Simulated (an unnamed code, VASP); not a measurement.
# Cross-check of Mg2Ge between VASP and the unnamed code, part 2 of 2

Aim: how closely do two programs agree when they are given the same cell, functional and k mesh? The cell is taken from a series of runs on this material, whose earlier steps may have relaxed, scaled, displaced or heated it; both programs get it as it stands.

VASP 6.6.1 and the unnamed code.

So far. Step 2 (VASP: single point, HSE06): The run ends at a pressure of -0.26 GPa.

## 3. The unnamed code: single point, HSE06

Level of this step: the unnamed code beside VASP: Kohn-Sham DFT, plane waves, HSE06 (unnamed code).

The unnamed code runs on its PAW soft_1 files.

The same cell, functional and mesh now go to the unnamed code, which takes its cutoff from its data sets.

The input, input.yaml:

```yaml
crystal:
  lattice:
    - [0.0, 3.189, 3.189]
    - [3.189, 0.0, 3.189]
    - [3.189, 3.189, 0.0]
  atoms:
    - { symbol: Mg, position: [0.25, 0.25, 0.25] }
    - { symbol: Mg, position: [0.75, 0.75, 0.75] }
    - { symbol: Ge, position: [0.0, 0.0, 0.0] }
kpoints:
  mp_grid: { grid: [4, 4, 4] }
  band_path:
    path:
      - [0.0, 0.0, 0.0]
      - [0.5, 0.0, 0.5]
      - [0.625, 0.25, 0.625]
      - [0.375, 0.375, 0.75]
      - [0.5, 0.5, 0.5]
      - [0.5, 0.25, 0.75]
    npoints: 1
hamiltonian:
  xc: hse06
  pseudopotentials: { kind: paw, paw: { folder: soft_1 } }
scf:
  occupations: { method: fixed }
  n_extra_bands: 5
output:
  eigenvalues: true
```

Command:

```console
$ dft run input.yaml --threads 24 --pin off --max-ram 82944MiB --backend cuda --events-out ev --progress --plain --runs-dir out --devices 1 --max-vram 78GiB
```

Numbers of over 12 decimals in the logs are rounded to 6 here.

The program printed:

```text
scf.n_extra_bands = 5 over 17 filled bands (N_el = 34.0): the run solves 22 bands
GPUs: using 1 of 1 available (devices: 1).
Engine: dft, aarch64-unknown-linux-gnu
Pseudopotentials: kind: paw
Pseudopotential: Mg, paw, valence charge 10, recommended cutoff 420 eV (normal), soft_1/Mg.paw
Pseudopotential: Ge, paw, valence charge 14, recommended cutoff 420 eV (normal), soft_1/Ge.paw
Functional definition: HSE06
  parameter a = 0.25
  parameter omega = 0.11/bohr
  exchange = pbe_x - a*pbe_x_sr(omega) + a*exact_x_sr(omega)
  correlation = pbe_c
davidson cushion auto → on  (no smearing: the cushion is to keep the highest requested band from converging to the state above it; pin scf.eigensolver.cushion to override)
device memory: the entry about to start is reckoned to put 2.5 GiB on a device that reports 182.5 GiB free (of which the cap on the GPU budget leaves the run 78.0 GiB)
GPU FFT provider: cuFFT
GPU libraries: cuBLAS 13.8.1, cuFFT 12.4.0, cuSOLVER 12.3.2
GPU matrix products: emulated (plane waves: as basis.precision tells), large ones in fixed point in workspaces of 1.00 GiB
Crystal: 3 atoms, lattice volume = 64.862 Å³
Basis set: ecut = 420 eV, 1243 PW (Γ)
Bands: 22, of which v1, the nominal top of the filled ones, is band 17 counted from 1 (16 counted from 0)
Symmetry: 48 space group operations
Space group: Fm-3m (ITA 225), of the structure as read, at distance tolerance 4.0e-5 Å
k-points: 8 of 64
Non-local potential: Mg, projectors of the file, l = 0: 3, l = 1: 2, l = 2: 1
Non-local potential: Ge, projectors of the file, l = 0: 2, l = 1: 2, l = 2: 3, l = 3: 1
PAW form: soft (Blöchl's): semilocal exchange-correlation on the pseudo side does not see the compensation charge
PAW frozen core: Mg, regenerated for the run's functional, and the local potential with it (the file was generated under x = pbe(κ = 0.804, μ = 0.219515), c = pbe(β = 0.066725))
PAW frozen core: Ge, regenerated for the run's functional, and the local potential with it (the file was generated under x = pbe(κ = 0.804, μ = 0.219515), c = pbe(β = 0.066725))
PAW one-centre angular grid: Mg, 110 points (default); XC on 96 Gauss nodes
PAW one-centre angular grid: Ge, 590 points (default); XC on 64 Gauss nodes
Initial density: superposition of atomic densities (chi_scale 0.1, normalization cell, long waves kept (reshape's long-wave potential 0.00 eV rms))
Initial wavefunctions: pseudopotential atomic-orbital guess
GPU buffer pool allocated for 32768 grid points (all kernels)
GPU transforms: local potential and band sums: pruned to the plane-wave sphere, on 30×32×32
Functional: x = pbe(κ = 0.804, μ = 0.219515), c = pbe(β = 0.066725), warm-up for x = pbe(κ = 0.804, μ = 0.219515) + 0.25 (exact − pbe) at short range (hse, ω = 0.207870 Å⁻¹), c = pbe(β = 0.066725); HSE06 as pw.x's `hse` composes it (authors' and Libxc's form: `xc: wpbeh`)
SCF iter   1: F=—  HF=-8143.260559 eV  |F-HF|=—  |Δ(HF+E_count)|=         —  Δρ=3.43e-2  dr2=6.34e-1  ethr=1.00e-1  ⟨swp⟩=7.0  Hψ=563  notcnv=0
preconditioner: auto → none  [insulator: Δε(μ)=0.253 eV  Ē_g=8.104 eV  n_scr=14 (ndim 8)  ℏωp=13.0 eV  f_vac=0.000]
SCF iter   2: F=—  HF=-8143.212702 eV  |F-HF|=—  |Δ(HF+E_count)|=   4.79e-2  Δρ=1.41e-2  dr2=9.76e-2  ethr=1.86e-3  ⟨swp⟩=3.9  Hψ=494  notcnv=0  defer=1
iter 3 solved again at ethr=2.09e-5 eV; its pass at ethr=2.87e-4 eV (dr2=7.10e-3 eV) is discarded
SCF iter   3: F=—  HF=-8143.238667 eV  |F-HF|=—  |Δ(HF+E_count)|=   2.60e-2  Δρ=3.77e-3  dr2=7.21e-3  ethr=2.09e-5  ⟨swp⟩=2.6  Hψ=851  notcnv=0
SCF iter   4: F=—  HF=-8143.237778 eV  |F-HF|=—  |Δ(HF+E_count)|=   8.89e-4  Δρ=1.46e-3  dr2=6.57e-4  ethr=2.09e-5  ⟨swp⟩=4.5  Hψ=546  notcnv=0  defer=2
SCF iter   5: F=—  HF=-8143.238162 eV  |F-HF|=—  |Δ(HF+E_count)|=   3.84e-4  Δρ=3.19e-4  dr2=4.18e-5  ethr=1.93e-6  ⟨swp⟩=3.2  Hψ=492  notcnv=0  defer=1
SCF iter   6: F=-8143.238148 eV  HF=-8143.238148 eV  |F-HF|=1.66e-7  |Δ(HF+E_count)|=   1.37e-5  Δρ=2.51e-5  dr2=2.76e-7  ethr=1.23e-7  ⟨swp⟩=3.0  Hψ=492  notcnv=0
SCF 1 stopped early in 6 iterations: F = -8143.238148 eV  dr2 = 2.76e-7
  greatest PAW one-centre occupation: 1.000 electrons in one spin orbital (limit 2), on the Mg atom at site 1 (counted from 0), in its partial waves of l = 0
device memory: the entry about to start is reckoned to put 3.2 GiB on a device that reports 181.7 GiB free (of which the cap on the GPU budget leaves the run 78.0 GiB)
GPU FFT provider: cuFFT
GPU libraries: cuBLAS 13.8.1, cuFFT 12.4.0, cuSOLVER 12.3.2
GPU matrix products: emulated (plane waves: as basis.precision tells), large ones in fixed point in workspaces of 1.00 GiB
Initial density: handed on by an earlier stage of this run
Initial wavefunctions: those handed on with the density
GPU buffer pool allocated for 32768 grid points (all kernels)
GPU transforms: local potential and band sums: pruned to the plane-wave sphere, on 30×32×32
Functional: x = pbe(κ = 0.804, μ = 0.219515) + 0.25 (exact − pbe) at short range (hse, ω = 0.207870 Å⁻¹), c = pbe(β = 0.066725); HSE06 as pw.x's `hse` composes it (authors' and Libxc's form: `xc: wpbeh`)
Exchange kernel: α = 0.2500, screened, ω = 0.2079 Å⁻¹, Wigner–Seitz truncation, v(0) = 1039.1372 eV·Å³, q-mesh 4×4×4, nearest image of the exchange supercell L = 18.04 Å, pair-density grid 18×18×18, without the augmentation charges, whose exchange is taken in its separable form by FFT convolution over the k-point mesh (sized by the pseudopotential files, 25×25×25 at the most), smooth part of the exact exchange by density-matrix convolution in up to 1.54 GiB of GPU memory as planned if the GPU has room (build and FFT work areas not counted)
Frozen-core exchange: fock
SCF iter   1: F=—  HF=-8144.833102 eV  |F-HF|=—  |Δ(HF+E_count)|=         —  Δρ=6.24e-3  dr2=1.17e-2  ethr=8.12e-9  ⟨swp⟩=8.4  Hψ=1074  notcnv=0
preconditioner: auto → none  [insulator: Δε(μ)=0.517 eV  Ē_g=9.088 eV  n_scr=14 (ndim 8)  ℏωp=13.0 eV  f_vac=0.031]
SCF iter   2: F=—  HF=-8144.819842 eV  |F-HF|=—  |Δ(HF+E_count)|=   1.33e-2  Δρ=9.02e-4  dr2=8.15e-4  ethr=8.12e-9  ⟨swp⟩=5.6  Hψ=854  notcnv=0
SCF iter   3: F=—  HF=-8144.825861 eV  |F-HF|=—  |Δ(HF+E_count)|=   6.02e-3  Δρ=6.90e-4  dr2=1.14e-4  ethr=8.12e-9  ⟨swp⟩=5.8  Hψ=807  notcnv=0
SCF iter   4: F=—  HF=-8144.825787 eV  |F-HF|=—  |Δ(HF+E_count)|=   7.45e-5  Δρ=8.62e-5  dr2=9.14e-6  ethr=8.12e-9  ⟨swp⟩=4.0  Hψ=634  notcnv=0
SCF iter   5: F=-8144.825847 eV  HF=-8144.825847 eV  |F-HF|=1.61e-7  |Δ(HF+E_count)|=   6.03e-5  Δρ=3.92e-5  dr2=8.46e-7  ethr=8.12e-9  ⟨swp⟩=4.1  Hψ=577  notcnv=0
SCF 2 stopped early in 5 iterations: F = -8144.825847 eV  dr2 = 8.46e-7
hybrid outer 1: dexx = +6.587e-3 eV, tail = 5.73e-5 eV
GPU FFT provider: cuFFT
GPU libraries: cuBLAS 13.8.1, cuFFT 12.4.0, cuSOLVER 12.3.2
GPU matrix products: emulated (plane waves: as basis.precision tells), large ones in fixed point in workspaces of 1.00 GiB
GPU buffer pool allocated for 32768 grid points (all kernels)
GPU transforms: local potential and band sums: pruned to the plane-wave sphere, on 30×32×32
Exchange kernel: α = 0.2500, screened, ω = 0.2079 Å⁻¹, Wigner–Seitz truncation, v(0) = 1039.1372 eV·Å³, q-mesh 4×4×4, nearest image of the exchange supercell L = 18.04 Å, pair-density grid 18×18×18, without the augmentation charges, whose exchange is taken in its separable form by FFT convolution over the k-point mesh (sized by the pseudopotential files, 25×25×25 at the most), smooth part of the exact exchange by density-matrix convolution in up to 1.54 GiB of GPU memory as planned if the GPU has room (build and FFT work areas not counted)
Frozen-core exchange: fock
SCF iter   1: F=—  HF=-8144.825833 eV  |F-HF|=—  |Δ(HF+E_count)|=         —  Δρ=5.11e-5  dr2=1.65e-6  ethr=8.42e-7  ⟨swp⟩=2.2  Hψ=394  notcnv=0
preconditioner: auto → none  [insulator: Δε(μ)=0.522 eV  Ē_g=9.084 eV  n_scr=14 (ndim 8)  ℏωp=13.0 eV  f_vac=0.032]
iter 2 solved again at ethr=1.19e-10 eV; its pass at ethr=3.42e-9 eV (dr2=4.06e-8 eV) is discarded
SCF iter   2: F=-8144.825833 eV  HF=-8144.825833 eV  |F-HF|=9.60e-8  |Δ(HF+E_count)|=   5.70e-7  Δρ=1.14e-5  dr2=7.23e-8  ethr=1.19e-10  ⟨swp⟩=2.1  Hψ=983  notcnv=0
SCF 3 converged in 2 iterations: F = -8144.825833 eV  dr2 = 7.23e-8
hybrid outer 2: dexx = +2.246e-7 eV, tail = 2.93e-7 eV, Δε = 3.74e-3 eV (about 5.30e-4 eV left of the loop's levels)
device memory: the entry about to start is reckoned to put 0.4 GiB on a device that reports 177.5 GiB free (of which the cap on the GPU budget leaves the run 78.0 GiB)
NSCF: frozen V_eff on 6 k-points
hybrid SCF converged: 2 outer / 7 inner (+6 warm-up), last move |dexx| = 2.25e-7 eV, tail = 2.93e-7 eV
Stability not checked: this state was not tested for a lower state beside it, because the functional holds exact exchange (a hybrid, or Hartree-Fock), whose exchange loop this test does not read (fock_operator; see scf.lower_state_search)
Free energy (F): -8144.825833 eV
Frozen-core exchange: fock
Harris-Foulkes:  -8144.825833 eV  (|F-HF|=9.60e-8)
Internal energy: -8144.825833 eV  (E = F + TS)
E sigma→0 (E₀):  -8144.825833 eV
Fermi energy:    6.638357 eV
--- Per-component energies (eV) ---
  E_band       = -957.462074
  E_kinetic    = 232.883651
  E_local      = -5705.005864  (includes V_loc(G=0)·N_el)
  E_nonlocal   = 605.631152
  E_hartree    = 2265.858081
  E_xc         = -101.725554
  E_vxc        = -108.325527  (∫ρ·V_xc dr)
  E_exx        = -156.848319  (= α·E_x^exact, valence–valence)
  E_paw        = -2482.652983  (= ΣΔE_a)
  E_vpaw       = -200.673184  (= ΣTr[D̂ρ^β])
  E_aug_tail   = -0.000317  (compensation charges beyond the density's cutoff)
  E_ewald      = -2802.530551
  E_core_change = -0.435129  (= ΣΔE_core)
  E_smearing   = -0.000000  (= −TS)
  E_closure    = -0.000000  (closes the sum)
  Σ components = -8144.825833   (vs F -8144.825833, Δ=0.00e0)
--- Band table (eV; the first three rows and the last of 8) ---
  k-point 0: bands = [... 13 lower, -4.1823, 6.6384, 6.6384, 6.6384, 8.3947, 10.0276, 10.0276, 10.0276, ... 1 higher]
  k-point 1: bands = [... 13 lower, -3.6165, 3.3953, 6.1549, 6.1549, 8.6686, 10.4886, 10.4886, 12.1871, ... 1 higher]
  k-point 2: bands = [... 13 lower, -2.7481, 1.2621, 5.8285, 5.8285, 8.2578, 9.9459, 9.9459, 12.1648, ... 1 higher]
  k-point 7: bands = [... 13 lower, -2.1720, 2.6017, 2.6017, 3.6907, 9.9252, 11.0805, 11.1110, 11.1110, ... 1 higher]
```

Run time: 3.7 s. Hardware: 1 × NVIDIA GB200 (shared by up to 2 runs) with 24 threads of Arm Neoverse V2, shared host; peak memory 1.1 GiB.

## 4. Side by side

Known differences besides the potentials themselves: exact exchange at q = 0 is treated differently, which shows on coarse meshes; VASP keeps PBE cores, the unnamed code makes them for the functional; fixed occupations in the unnamed code, narrow Gaussian smearing in VASP; the data sets hold 34 valence electrons in the unnamed code (on its PAW soft_1 files) and 18 in VASP; the cutoff is 420 eV in the unnamed code and 410 eV in VASP; VASP takes a coarser grid for exact exchange (PRECFOCK = Fast). Total energies have different zeros and are not compared.

The two programs side by side:

| quantity | unnamed code | VASP | difference |
| --- | --- | --- | --- |
| gap on the k mesh (eV) | 0.521 | 0.518 | +0.003 |

A gap on the mesh is an upper bound, since the band edges may lie between its points.

## 5. Outcome

| Quantity | Value |
| --- | --- |
| difference in gap on the k mesh (single point, HSE06) | 0.0029 eV |

In words: The difference in gap on the k mesh is 0.0029 eV (single point, HSE06), within the 0.08 eV picked in this series as the mark of a large difference. The data sets hold unlike numbers of valence electrons (34 in the unnamed code and 18 in VASP), so part of the differences may come from the potentials. How closely two codes agree says nothing of how well the functional describes the real material.

[Lines on the potential files, build, host, timing and source positions are cut from VASP's logs without a mark.]

[Logs are printed without paths, hosts, clocks, repeated set-up lines and the standing remarks that a program may print on its own settings, such as how far it seeks lower states.]

[Hosts, paths, dates, database ids (printed as entryN), source tags and the programs' standing remarks are cut or masked in the printed files.]

[VASP runs that did not converge can be left out without a line of their own.]
